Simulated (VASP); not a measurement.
# CrPd2O2 in VASP: relaxation of the atoms with PBE+TS

Aim: the relaxation of the atoms of CrPd2O2 with PBE+TS.

Everything below comes from runs of VASP 6.6.1. Logs are shortened: lines on timing, memory, paths and dates and some standing lists are left out, and cuts for length are marked.

## Step 1: The cell of the first run

The cell holds a slab with vacuum, 5 atoms: a = 2.944 Å, b = 2.944 Å, c = 21.019 Å, α = 90.00°, β = 90.00°, γ = 120.00°.

## Step 2: Relaxation of the atoms, PBE+TS, collinear spin, ferromagnetic start (the (0 0 1) slab of CrPdO2, cut from the database cell, not relaxed)

INCAR reads:

```
  PREC = Accurate
  ENCUT = 520
  EDIFF = 1E-6
  ISMEAR = 0
  SIGMA = 0.05
  LREAL = F
  LASPH = T
  NELM = 150
  ALGO = Fast
  ISIF = 2
  LWAVE = F
  LCHARG = F
  ISPIN = 2
  MAGMOM = 0 0 0 0 3
  LORBIT = 11
  LMAXMIX = 4
  LDIPOL = T
  IDIPOL = 3
  DIPOL = 0.5 0.5 0.500
  GGA = PE
  IVDW = 2
  IBRION = 2
  NSW = 60
  EDIFFG = -0.01
```

KPOINTS reads:

```
Automatic mesh
0
Gamma
  10 10 1
```

POSCAR reads:

```
CrPd2O2
1.0
    2.9441125802      0.0000000000      0.0000000000
   -1.4720562901      2.5496762860      0.0000000000
    0.0000000000      0.0000000000     21.0193976397
Pd O Cr
2 2 1
Selective dynamics
Direct
    0.6666666667      0.3333333333      0.3568132698  F F F
    0.3333333334      0.6666666667      0.6431867302  T T T
    0.6666666667      0.3333333333      0.4524556280  F F F
    0.3333333334      0.6666666667      0.5475443720  T T T
    0.0000000000      0.0000000000      0.5000000000  T T T
```

Potentials or basis: VASP PAW PBE potentials, release 64 (Pd, O, Cr_pv).

The run is started by

```sh
cat potpaw_PBE.64/Pd/POTCAR potpaw_PBE.64/O/POTCAR potpaw_PBE.64/Cr_pv/POTCAR > POTCAR
mpirun -np 1 vasp_std > vasp.out
```

OUTCAR:

```text
PREC = Accurate
   ENCUT = 520
   EDIFF = 1E-6
   ISMEAR = 0
   LREAL = F
   LASPH = T
   NELM = 150
   ISIF = 2
   ISPIN = 2
   LORBIT = 11
   GGA = PE
   IVDW = 2
   IBRION = 2
   NSW = 60
   EDIFFG = -0.01
  IVDW =   2

 ion  position               nearest neighbor table
   1  0.667  0.333  0.357-   3 2.01
   2  0.333  0.667  0.643-   4 2.01
   3  0.667  0.333  0.452-   5 1.97   5 1.97   5 1.97   1 2.01
   4  0.333  0.667  0.548-   5 1.97   5 1.97   5 1.97   2 2.01
   5  0.000  0.000  0.500-   3 1.97   4 1.97   3 1.97   4 1.97   4 1.97   3 1.97

  LATTYP: Found a hexagonal cell.
 ALAT       =     2.9441125802
 C/A-ratio  =     7.1394680289

  Lattice vectors:

 A1 = (   2.9441125802,   0.0000000000,   0.0000000000)
 A2 = (  -1.4720562901,   2.5496762860,   0.0000000000)
 A3 = (   0.0000000000,   0.0000000000,  21.0193976397)

Analysis of symmetry for initial positions (statically):
=====================================================================
 Subroutine PRICEL returns:
 Original cell was already a primitive cell.

 Routine SETGRP: Setting up the symmetry group for a
 hexagonal supercell.

 Subroutine GETGRP returns: Found 12 space group operations
 (whereof 12 operations were pure point group operations)
 out of a pool of 24 trial point group operations.

The static configuration has the point symmetry D_3d.

Analysis of symmetry for dynamics (positions and initial velocities):
=====================================================================
 Subroutine PRICEL returns:
 Original cell was already a primitive cell.

 Routine SETGRP: Setting up the symmetry group for a
 hexagonal supercell.

 Subroutine GETGRP returns: Found 12 space group operations
 (whereof 12 operations were pure point group operations)
 out of a pool of 24 trial point group operations.

The dynamic configuration has the point symmetry D_3d.

Analysis of constrained symmetry for selective dynamics:
=====================================================================
 Subroutine PRICEL returns:
 Original cell was already a primitive cell.

 Routine SETGRP: Setting up the symmetry group for a
 hexagonal supercell.

 Subroutine GETGRP returns: Found  6 space group operations
 (whereof  6 operations were pure point group operations)
 out of a pool of 24 trial point group operations.

The constrained configuration has the point symmetry C_3v.

Analysis of structural, dynamic, and magnetic symmetry:
=====================================================================
 Subroutine PRICEL returns:
 Original cell was already a primitive cell.
[... 154 lines left out ...]

  energy without entropy =      -32.27632620  energy(sigma->0) =      -32.27919201

------------------------ aborting loop because EDIFF is reached ----------------------------------------

  Tkatchenko/Scheffler method for vdW energy calculation

  Number of pair interactions contributing to vdW energy:   50478
[... 120 lines left out ...]
  FREE ENERGIE OF THE ION-ELECTRON SYSTEM (eV)
  ---------------------------------------------------
  free  energy   TOTEN  =       -33.2605499024 eV

  energy  without entropy=      -33.2546208340  energy(sigma->0) =      -33.25758537

 dipolmoment           0.000000      0.000000     -0.005005 electrons x Angstroem

[... ionic steps 4 to 10 ...]

--------------------------------------- Ionic step       11  -------------------------------------------

 number of electron      43.9999994 magnetization       0.5274506

------------------------ aborting loop because EDIFF is reached ----------------------------------------
[... 42 lines left out ...]
 number of electron      43.9999992 magnetization       0.5258990

------------------------ aborting loop because EDIFF is reached ----------------------------------------

 vacuum level on the upper side and lower side of the slab       (xc-potential included)        -0.018        -0.182

  Tkatchenko/Scheffler method for vdW energy calculation

  Number of pair interactions contributing to vdW energy:   50499

  Edisp (eV):   -0.85002
[... 34 lines left out ...]
--------------------------------------- Ionic step       13  -------------------------------------------

 number of electron      43.9999993 magnetization       0.5277187

 dipolmoment           0.000000      0.000000      0.007225 electrons x Angstroem

 Free energy of the ion-electron system (eV)
  ---------------------------------------------------
  ext. energy  EPLUGINS =         0.00000000
  ---------------------------------------------------
  free energy    TOTEN  =       -32.42149137 eV

  energy without entropy =      -32.41498132  energy(sigma->0) =      -32.41823635

 E-fermi :   0.0494     XC(G=0):  -5.6101

 val. band max:        0.0170582755   @ k =   0.4000   0.0000   0.0000
 cond. band min:       0.0517013999   @ k =   0.2000   0.0000   0.0000
 fundamental gap:      0.0346431244
 Fermi energy:         0.0493763616

 spin component 1

 k-point     1 :       0.0000    0.0000    0.0000
  band No.  band energies     occupation
      1     -44.1122      1.00000
      2     -43.7800      1.00000
      3     -43.7800      1.00000
      4     -20.4999      1.00000
      5     -19.0819      1.00000
      6      -7.7141      1.00000
[... 423 lines left out ...]
     27       5.4765      0.00000
     28       5.5850      0.00000
 Fermi energy:         0.0493763616

 spin component 2

 k-point     1 :       0.0000    0.0000    0.0000
  band No.  band energies     occupation
      1     -43.8586      1.00000
      2     -43.8586      1.00000
      3     -43.4009      1.00000
      4     -20.4995      1.00000
      5     -19.0747      1.00000
      6      -7.5490      1.00000
[... 423 lines left out ...]
     27       5.5298      0.00000
     28       5.6398      0.00000

------------------------ aborting loop because EDIFF is reached ----------------------------------------

 vacuum level on the upper side and lower side of the slab       (xc-potential included)         0.024        -0.129

  Hirshfeld charges:
            ion         q(e)
   ------------------------------
      1     Pd       0.05441242
      2     Pd       0.05057884
      3     O       -0.27786498
      4     O       -0.28084232
      5     Cr       0.45371604
[... 34 lines left out ...]
  FREE ENERGIE OF THE ION-ELECTRON SYSTEM (eV)
  ---------------------------------------------------
  free  energy   TOTEN  =       -33.2715195252 eV

  energy  without entropy=      -33.2650094814  energy(sigma->0) =      -33.26826450

 reached required accuracy - stopping structural energy minimisation

 vacuum level on the upper side and lower side of the slab         4.873         4.683

 total charge

# of ion       s       p       d       tot
------------------------------------------
    1        0.387   0.269   8.526   9.182
    2        0.365   0.236   8.511   9.113
    3        1.567   3.435   0.000   5.001
    4        1.568   3.423   0.000   4.991
    5        0.308   6.357   4.107  10.772
--------------------------------------------------
tot          4.195  13.720  21.144  39.059

 magnetization (x)

# of ion       s       p       d       tot
------------------------------------------
    1        0.007   0.003   0.167   0.176
    2        0.007   0.002   0.149   0.158
    3        0.003  -0.005   0.000  -0.002
    4        0.002  -0.006   0.000  -0.003
    5       -0.004   0.002   0.178   0.176
--------------------------------------------------
tot          0.015  -0.004   0.494   0.505
```

Wall time 20 min (1 thread of Intel Xeon 6975P-C (Granite Rapids), shared host); peak memory 0.46 GiB.

What came out:

```
Free energy                                           : -33.2715 eV
Energy gained by relaxing                             : 27.5 meV/atom
Ionic steps                                           : 13
Band gap on the k mesh                                : none (metal or under the smearing width)
Net moment                                            : 0.53 μB per cell
Site moments                                          : Pd +0.18, +0.16; O -0.00; Cr +0.18 μB
Valence electrons inside the program's atomic spheres : Pd 9.18, 9.11; O 5.00, 4.99; Cr 10.77
Hirshfeld charges                                     : Pd +0.05; O -0.28; Cr +0.45 e
Dispersion energy per atom                            : -0.170 eV
```

Step by step:
```tsv
step	energy change (eV)	largest force (eV/Å)	pressure (GPa)
1	0.0000	0.8438	-2.96
2	-0.1267	0.7250	-2.78
3	-0.1267	0.7249	-2.77
4	-0.1305	0.7436	-2.94
5	-0.1310	0.7530	-3.01
6	-0.1334	0.7455	-3.15
7	-0.1371	0.7225	-3.56
8	-0.1373	0.7177	-3.64
9	-0.1376	0.7149	-3.67
10	-0.1376	0.7142	-3.67
11	-0.1376	0.7145	-3.65
12	-0.1376	0.7214	-3.66
13	-0.1376	0.7160	-3.69
```

Final structure:
```
Pd O Cr
1.0
     2.94411    0.00000    0.00000
    -1.47206    2.54968    0.00000
     0.00000    0.00000   21.01940
Pd O Cr
2 2 1
Direct
  0.66667 0.33333 0.35681
  0.33333 0.66667 0.64870
  0.66667 0.33333 0.45246
  0.33333 0.66667 0.54833
  0.00000 0.00000 0.50083
```

Caveat: atom-pairwise D2, TS and ULG terms overbind metals; semilocal functionals often make such compounds metallic where correlation or magnetic order opens a gap, which also shifts bond lengths.
